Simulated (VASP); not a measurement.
# ScIr3 (Pm-3m) in VASP: single point with PBEsol

Aim: the single point of ScIr3 with PBEsol.

Program: VASP 6.6.1. These are calculated values, not measurements. Logs are shortened: lines on timing, memory, paths and dates and some standing lists are left out, and cuts for length are marked.

## 1. The cell of the first run

It takes space group Pm-3m (No. 221, cubic). The conventional cell has a = 3.928 Å, b = 3.928 Å, c = 3.928 Å, α = 90.00°, β = 90.00°, γ = 90.00°. Within 3.7 Å of Sc (site symmetry m-3m) lie 12 Ir at 2.78 Å. Within 3.7 Å of Ir (site symmetry 4/mmm) lie 4 Sc at 2.78 Å and 8 Ir at 2.78 Å.

## 2. Single point, PBEsol

INCAR

```
PREC = Accurate
ENCUT = 500
EDIFF = 1E-6
ISMEAR = -1
SIGMA = 0.1
LREAL = F
LASPH = T
NELM = 120
ALGO = Normal
ISIF = 2
LWAVE = F
LCHARG = T
GGA = PS
LELF = T
LVHAR = T
NBANDS = 27
GGA_COMPAT = F
```

KPOINTS

```
Automatic mesh
0
Gamma
  6 6 6
```

POSCAR

```
ScIr3
1.0
    3.9277000000      0.0000000000      0.0000000000
    0.0000000000      3.9277000000      0.0000000000
    0.0000000000      0.0000000000      3.9277000000
Sc Ir
1 3
Direct
    0.0000000000      0.0000000000      0.0000000000
    0.0000000000      0.5000000000      0.5000000000
    0.5000000000      0.5000000000      0.0000000000
    0.5000000000      0.0000000000      0.5000000000
```

Potentials or basis: VASP PAW PBE potentials, release 64 (Sc_sv, Ir).

The run is started by

```bash
cat potpaw_PBE.64/Sc_sv/POTCAR potpaw_PBE.64/Ir/POTCAR > POTCAR
mpirun -np 1 vasp_std > vasp.out
```

OUTCAR:

```text
PREC = Accurate
   ENCUT = 500
   EDIFF = 1E-6
   ISMEAR = -1
   LREAL = F
   LASPH = T
   NELM = 120
   ISIF = 2
   GGA = PS

 ion  position               nearest neighbor table
   1  0.000  0.000  0.000-   2 2.78   3 2.78   4 2.78   2 2.78   4 2.78   2 2.78   3 2.78   2 2.78
                             3 2.78   4 2.78   4 2.78   3 2.78
   2  0.000  0.500  0.500-   1 2.78   3 2.78   4 2.78   1 2.78   3 2.78   1 2.78   4 2.78   1 2.78
                             3 2.78   4 2.78   3 2.78   4 2.78
   3  0.500  0.500  0.000-   1 2.78   2 2.78   4 2.78   2 2.78   4 2.78   1 2.78   4 2.78   4 2.78
                             1 2.78   2 2.78   2 2.78   1 2.78
   4  0.500  0.000  0.500-   1 2.78   2 2.78   3 2.78   1 2.78   3 2.78   2 2.78   3 2.78   3 2.78
                             1 2.78   2 2.78   1 2.78   2 2.78

  LATTYP: Found a simple cubic cell.
 ALAT       =     3.9277000000

  Lattice vectors:

 A1 = (   3.9277000000,   0.0000000000,   0.0000000000)
 A2 = (   0.0000000000,   3.9277000000,   0.0000000000)
 A3 = (   0.0000000000,   0.0000000000,   3.9277000000)

Analysis of symmetry for initial positions (statically):
=====================================================================
 Subroutine PRICEL returns:
 Original cell was already a primitive cell.

 Routine SETGRP: Setting up the symmetry group for a
 simple cubic supercell.

 Subroutine GETGRP returns: Found 48 space group operations
 (whereof 48 operations were pure point group operations)
 out of a pool of 48 trial point group operations.

The static configuration has the point symmetry O_h .

Analysis of symmetry for dynamics (positions and initial velocities):
=====================================================================
 Subroutine PRICEL returns:
 Original cell was already a primitive cell.

 Routine SETGRP: Setting up the symmetry group for a
 simple cubic supercell.

 Subroutine GETGRP returns: Found 48 space group operations
 (whereof 48 operations were pure point group operations)
 out of a pool of 48 trial point group operations.

The dynamic configuration has the point symmetry O_h .

 Subroutine INISYM returns: Found 48 space group operations
 (whereof 48 operations are pure point group operations),
 and found     1 'primitive' translations

----------------------------------------------------------------------------------------

                                     Primitive cell

  volume of cell :      60.5919

  direct lattice vectors                    reciprocal lattice vectors
     3.927700000  0.000000000  0.000000000     0.254601930  0.000000000  0.000000000
     0.000000000  3.927700000  0.000000000     0.000000000  0.254601930  0.000000000
     0.000000000  0.000000000  3.927700000     0.000000000  0.000000000  0.254601930

  length of vectors
     3.927700000  3.927700000  3.927700000     0.254601930  0.254601930  0.254601930

  position of ions in fractional coordinates (direct lattice)
     0.000000000  0.000000000  0.000000000
     0.000000000  0.500000000  0.500000000
     0.500000000  0.500000000  0.000000000
     0.500000000  0.000000000  0.500000000

  ion indices of the primitive-cell ions
   primitive index   ion index
                 1           1
                 2           2
                 3           3
                 4           4

----------------------------------------------------------------------------------------

 KPOINTS: Automatic mesh

Automatic generation of k-mesh.
 Grid dimensions read from file:
 generate k-points for:    6    6    6

 Generating k-lattice:

  Cartesian coordinates                     Fractional coordinates (reciprocal lattice)
     0.042433655  0.000000000  0.000000000     0.166666667  0.000000000  0.000000000
     0.000000000  0.042433655  0.000000000     0.000000000  0.166666667  0.000000000
     0.000000000  0.000000000  0.042433655     0.000000000  0.000000000  0.166666667

  Length of vectors
     0.042433655  0.042433655  0.042433655

  Shift w.r.t. Gamma in fractional coordinates (k-lattice)
     0.000000000  0.000000000  0.000000000

 Subroutine IBZKPT returns following result:
 ===========================================

 Found     20 irreducible k-points:

 Following reciprocal coordinates:
            Coordinates               Weight
  0.000000  0.000000  0.000000      1.000000
  0.166667  0.000000  0.000000      6.000000
  0.333333  0.000000  0.000000      6.000000
  0.500000  0.000000  0.000000      3.000000
  0.166667  0.166667  0.000000     12.000000
  0.333333  0.166667  0.000000     24.000000
[... 12 lines left out ...]
  0.500000  0.500000  0.333333      6.000000
  0.500000  0.500000  0.500000      1.000000
   k-points           NKPTS =     20   k-points in BZ     NKDIM =     20   number of bands    NBANDS=     27
   number of dos      NEDOS =    301   number of ions     NIONS =      4
   total plane-waves  NPLWV =  27000
   dimension x,y,z NGX =    30 NGY =   30 NGZ =   30
   dimension x,y,z NGXF=    60 NGYF=   60 NGZF=   60
   ions per type =               1   3
   NGX,Y,Z   is equivalent  to a cutoff of  12.70, 12.70, 12.70 a.u.
   NGXF,Y,Z  is equivalent  to a cutoff of  25.40, 25.40, 25.40 a.u.
 SYSTEM =  unknown system
   PREC   = accura    normal or accurate (medium, high low for compatibility)
   ISTART =      0    job   : 0-new  1-cont  2-samecut
   ICHARG =      2    charge: 1-file 2-atom 10-const
   ISPIN  =      1    spin polarized calculation?
   LNONCOLLINEAR =      F non collinear calculations
   LSORBIT =      F    spin-orbit coupling
   LASPH  =      T    aspherical Exc in radial PAW
   ENCUT  =  500.0 eV  36.75 Ry    6.06 a.u.   7.16  7.16  7.16*2*pi/ulx,y,z
   NELM   =    120;   NELMIN=  2; NELMDL= -5     # of ELM steps
   EDIFF  = 0.1E-05   stopping-criterion for ELM
   LREAL  =      F    real-space projection
   EDIFFG = 0.1E-04   stopping-criterion for IOM
   NSW    =      0    number of steps for IOM
   IBRION =     -1    ionic relax: 0-MD 1-quasi-New 2-CG
   NFREE  =      0    steps in history (QN), initial steepest desc. (CG)
   ISIF   =      2    stress and relaxation
   ISYM   =      2    0-nonsym 1-usesym 2-fastsym
   POTIM  = 0.5000    time-step for ionic-motion
   TEBEG  =    0.0;   TEEND  =   0.0 temperature during run
   PSTRESS=    0.0 pullay stress
   NELECT =      38.0000    total number of electrons
   NUPDOWN=      -1.0000    fix difference up-down
   EMIN   =  10.00;   EMAX   =-10.00  energy-range for DOS
   EFERMI =   0.00;   METHOD = LEGACY
   ISMEAR =    -1;   SIGMA  =   0.10  broadening in eV -4-tet -1-fermi 0-gaus
   EFERMI_NEDOS =   21; number of points for ismear=-14 and -15
   IALGO  =     38    algorithm
   IMIX   =      4    mixing-type and parameters
     AMIX     =   0.40;   BMIX     =  1.00
     AMIX_MAG =   1.60;   BMIX_MAG =  1.00
  volume/ion in A,a.u.               =      15.15       102.22
  Fermi-wavevector in a.u.,A,eV,Ry     =   1.401300  2.648073 26.716959  1.963641
  Thomas-Fermi vector in A             =   2.524175
   LORBIT       =      0    0 simple, 1 ext, 2 COOP (PROOUT), +10 PAW based schemes
   GGA     = PS    functional components
   LHFCALC =     F    Hartree Fock is set to
   AEXX    =    0.0000 exact exchange contribution
   IVDW    =     0    specifies the selected vdW correction
   LEPSILON=     F    determine dielectric tensor
   LRPA    =     F    only Hartree local field effects (RPA)
 non-spin polarized calculation
  energy-cutoff  :      500.00
  volume of cell :       60.59
 maximum number of plane-waves:      1568
 NGX is ok and might be reduce to    30
   NGX = 15   NGY = 15   NGZ = 15

 number of electron      37.9999993 magnetization

 Free energy of the ion-electron system (eV)
  ---------------------------------------------------
  ext. energy  EPLUGINS =         0.00000000
  ---------------------------------------------------
  free energy    TOTEN  =       -38.51418169 eV

  energy without entropy =      -38.38407777  energy(sigma->0) =      -38.44912973

 E-fermi :   7.9847     XC(G=0): -13.3126

 val. band max:        7.9768726803   @ k =   0.5000   0.1667   0.0000
 cond. band min:       8.0237444403   @ k =   0.5000   0.3333   0.3333
 fundamental gap:      0.0468717600
 Fermi energy:         7.9846878388

 k-point     1 :       0.0000    0.0000    0.0000
  band No.  band energies     occupation
      1     -39.9997      2.00000
      2     -18.7957      2.00000
      3     -18.7957      2.00000
      4     -18.7957      2.00000
      5      -1.0515      2.00000
      6       1.8789      2.00000
[... 19 lines left out ...]
     26      13.4332      0.00000
     27      13.4332      0.00000

 k-point     2 :       0.1667    0.0000    0.0000
  band No.  band energies     occupation
      1     -39.9984      2.00000
      2     -18.8145      2.00000
      3     -18.7989      2.00000
      4     -18.7989      2.00000
      5      -0.6767      2.00000
      6       2.1216      2.00000
[... 19 lines left out ...]
     26      13.4110      0.00000
     27      14.0398      0.00000

 k-point     3 :       0.3333    0.0000    0.0000
  band No.  band energies     occupation
      1     -39.9958      2.00000
      2     -18.8518      2.00000
      3     -18.8054      2.00000
      4     -18.8054      2.00000
      5       0.3262      2.00000
      6       2.5969      2.00000
[... 19 lines left out ...]
     26      13.3728      0.00000
     27      15.9396      0.00000

 k-point     4 :       0.5000    0.0000    0.0000
  band No.  band energies     occupation
      1     -39.9945      2.00000
      2     -18.8704      2.00000
      3     -18.8086      2.00000
      4     -18.8086      2.00000
      5       1.1746      2.00000
      6       2.5686      2.00000
[... 19 lines left out ...]
     26      13.3563      0.00000
     27      16.1894      0.00000

 k-point     5 :       0.1667    0.1667    0.0000
  band No.  band energies     occupation
      1     -39.9973      2.00000
      2     -18.8218      2.00000
      3     -18.8092      2.00000
      4     -18.8021      2.00000
      5      -0.3232      2.00000
      6       2.3615      2.00000
[... 19 lines left out ...]
     26      12.8539      0.00000
     27      13.8923      0.00000

 k-point     6 :       0.3333    0.1667    0.0000
  band No.  band energies     occupation
      1     -39.9951      2.00000
      2     -18.8498      2.00000
      3     -18.8164      2.00000
      4     -18.8083      2.00000
      5       0.6298      2.00000
      6       2.8643      2.00000
[... 324 lines left out ...]
      1     -39.9934      2.00000
      2     -18.8438      2.00000
      3     -18.8254      2.00000
      4     -18.8254      2.00000
      5       1.5500      2.00000
      6       2.6110      2.00000
[... 19 lines left out ...]
     26      13.4089      0.00000
     27      13.4425      0.00000

 k-point    18 :       0.5000    0.3333    0.3333
  band No.  band energies     occupation
      1     -39.9933      2.00000
      2     -18.8373      2.00000
      3     -18.8342      2.00000
      4     -18.8220      2.00000
      5       1.8071      2.00000
      6       2.1161      2.00000
[... 19 lines left out ...]
     26      12.6244      0.00000
     27      13.2226      0.00000

 k-point    19 :       0.5000    0.5000    0.3333
  band No.  band energies     occupation
      1     -39.9935      2.00000
      2     -18.8317      2.00000
      3     -18.8317      2.00000
      4     -18.8246      2.00000
      5       1.9315      2.00000
      6       1.9315      2.00000
[... 19 lines left out ...]
     26      12.4920      0.00000
     27      12.7359      0.00000

 k-point    20 :       0.5000    0.5000    0.5000
  band No.  band energies     occupation
      1     -39.9938      2.00000
      2     -18.8261      2.00000
      3     -18.8261      2.00000
      4     -18.8261      2.00000
      5       1.7095      2.00000
      6       1.7095      2.00000
[... 19 lines left out ...]
     26      11.8327      0.00000
     27      12.8173      0.00000

------------------------ aborting loop because EDIFF is reached ----------------------------------------

  FORCE on cell =-STRESS in cart. coord.  units (eV):
  Direction    XX          YY          ZZ          XY          YZ          ZX
  --------------------------------------------------------------------------------------
  -------------------------------------------------------------------------------------
  Total       -2.0296817     -2.0296817     -2.0296817      0.0000000     -0.0000000      0.0000000
  in kB      -53.6690112    -53.6690112    -53.6690112      0.0000000     -0.0000000      0.0000000
  external PRESSURE =     -53.6690112 kB  Pullay stress =       0.0000000 kB

 VOLUME and BASIS-vectors are now :
 -----------------------------------------------------------------------------
  energy-cutoff  :      500.00
  volume of cell :       60.59
      direct lattice vectors                 reciprocal lattice vectors
     3.927700000  0.000000000  0.000000000     0.254601930  0.000000000  0.000000000
     0.000000000  3.927700000  0.000000000     0.000000000  0.254601930  0.000000000
     0.000000000  0.000000000  3.927700000     0.000000000  0.000000000  0.254601930

 POSITION                                       TOTAL-FORCE (eV/Angst)
 -----------------------------------------------------------------------------------
      0.00000      0.00000      0.00000         0.000000      0.000000      0.000000
      0.00000      1.96385      1.96385         0.000000      0.000000      0.000000
      1.96385      1.96385      0.00000         0.000000      0.000000      0.000000
      1.96385      0.00000      1.96385         0.000000      0.000000      0.000000
 -----------------------------------------------------------------------------------
    total drift:                                0.000000      0.000000     -0.000000

  FREE ENERGIE OF THE ION-ELECTRON SYSTEM (eV)
  ---------------------------------------------------
  free  energy   TOTEN  =       -38.5141816860 eV

  energy  without entropy=      -38.3840777698  energy(sigma->0) =      -38.44912973
```

It took 47 s on 1 thread of Intel Xeon Platinum 8375C at 2.90GHz (Ice Lake), shared host; peak memory 0.18 GiB.

What came out:

| Property | Result |
| --- | --- |
| Free energy | -38.5142 eV |
| Pressure | -5.4 GPa |
| Band gap on the k mesh | zero (bands 19 and 20 overlap by 2.56 eV) |

Caveat: the PAW data sets were made with another functional, which shifts forces and pressure a little; spin-orbit coupling is left out, which moves the levels of the heavy elements.
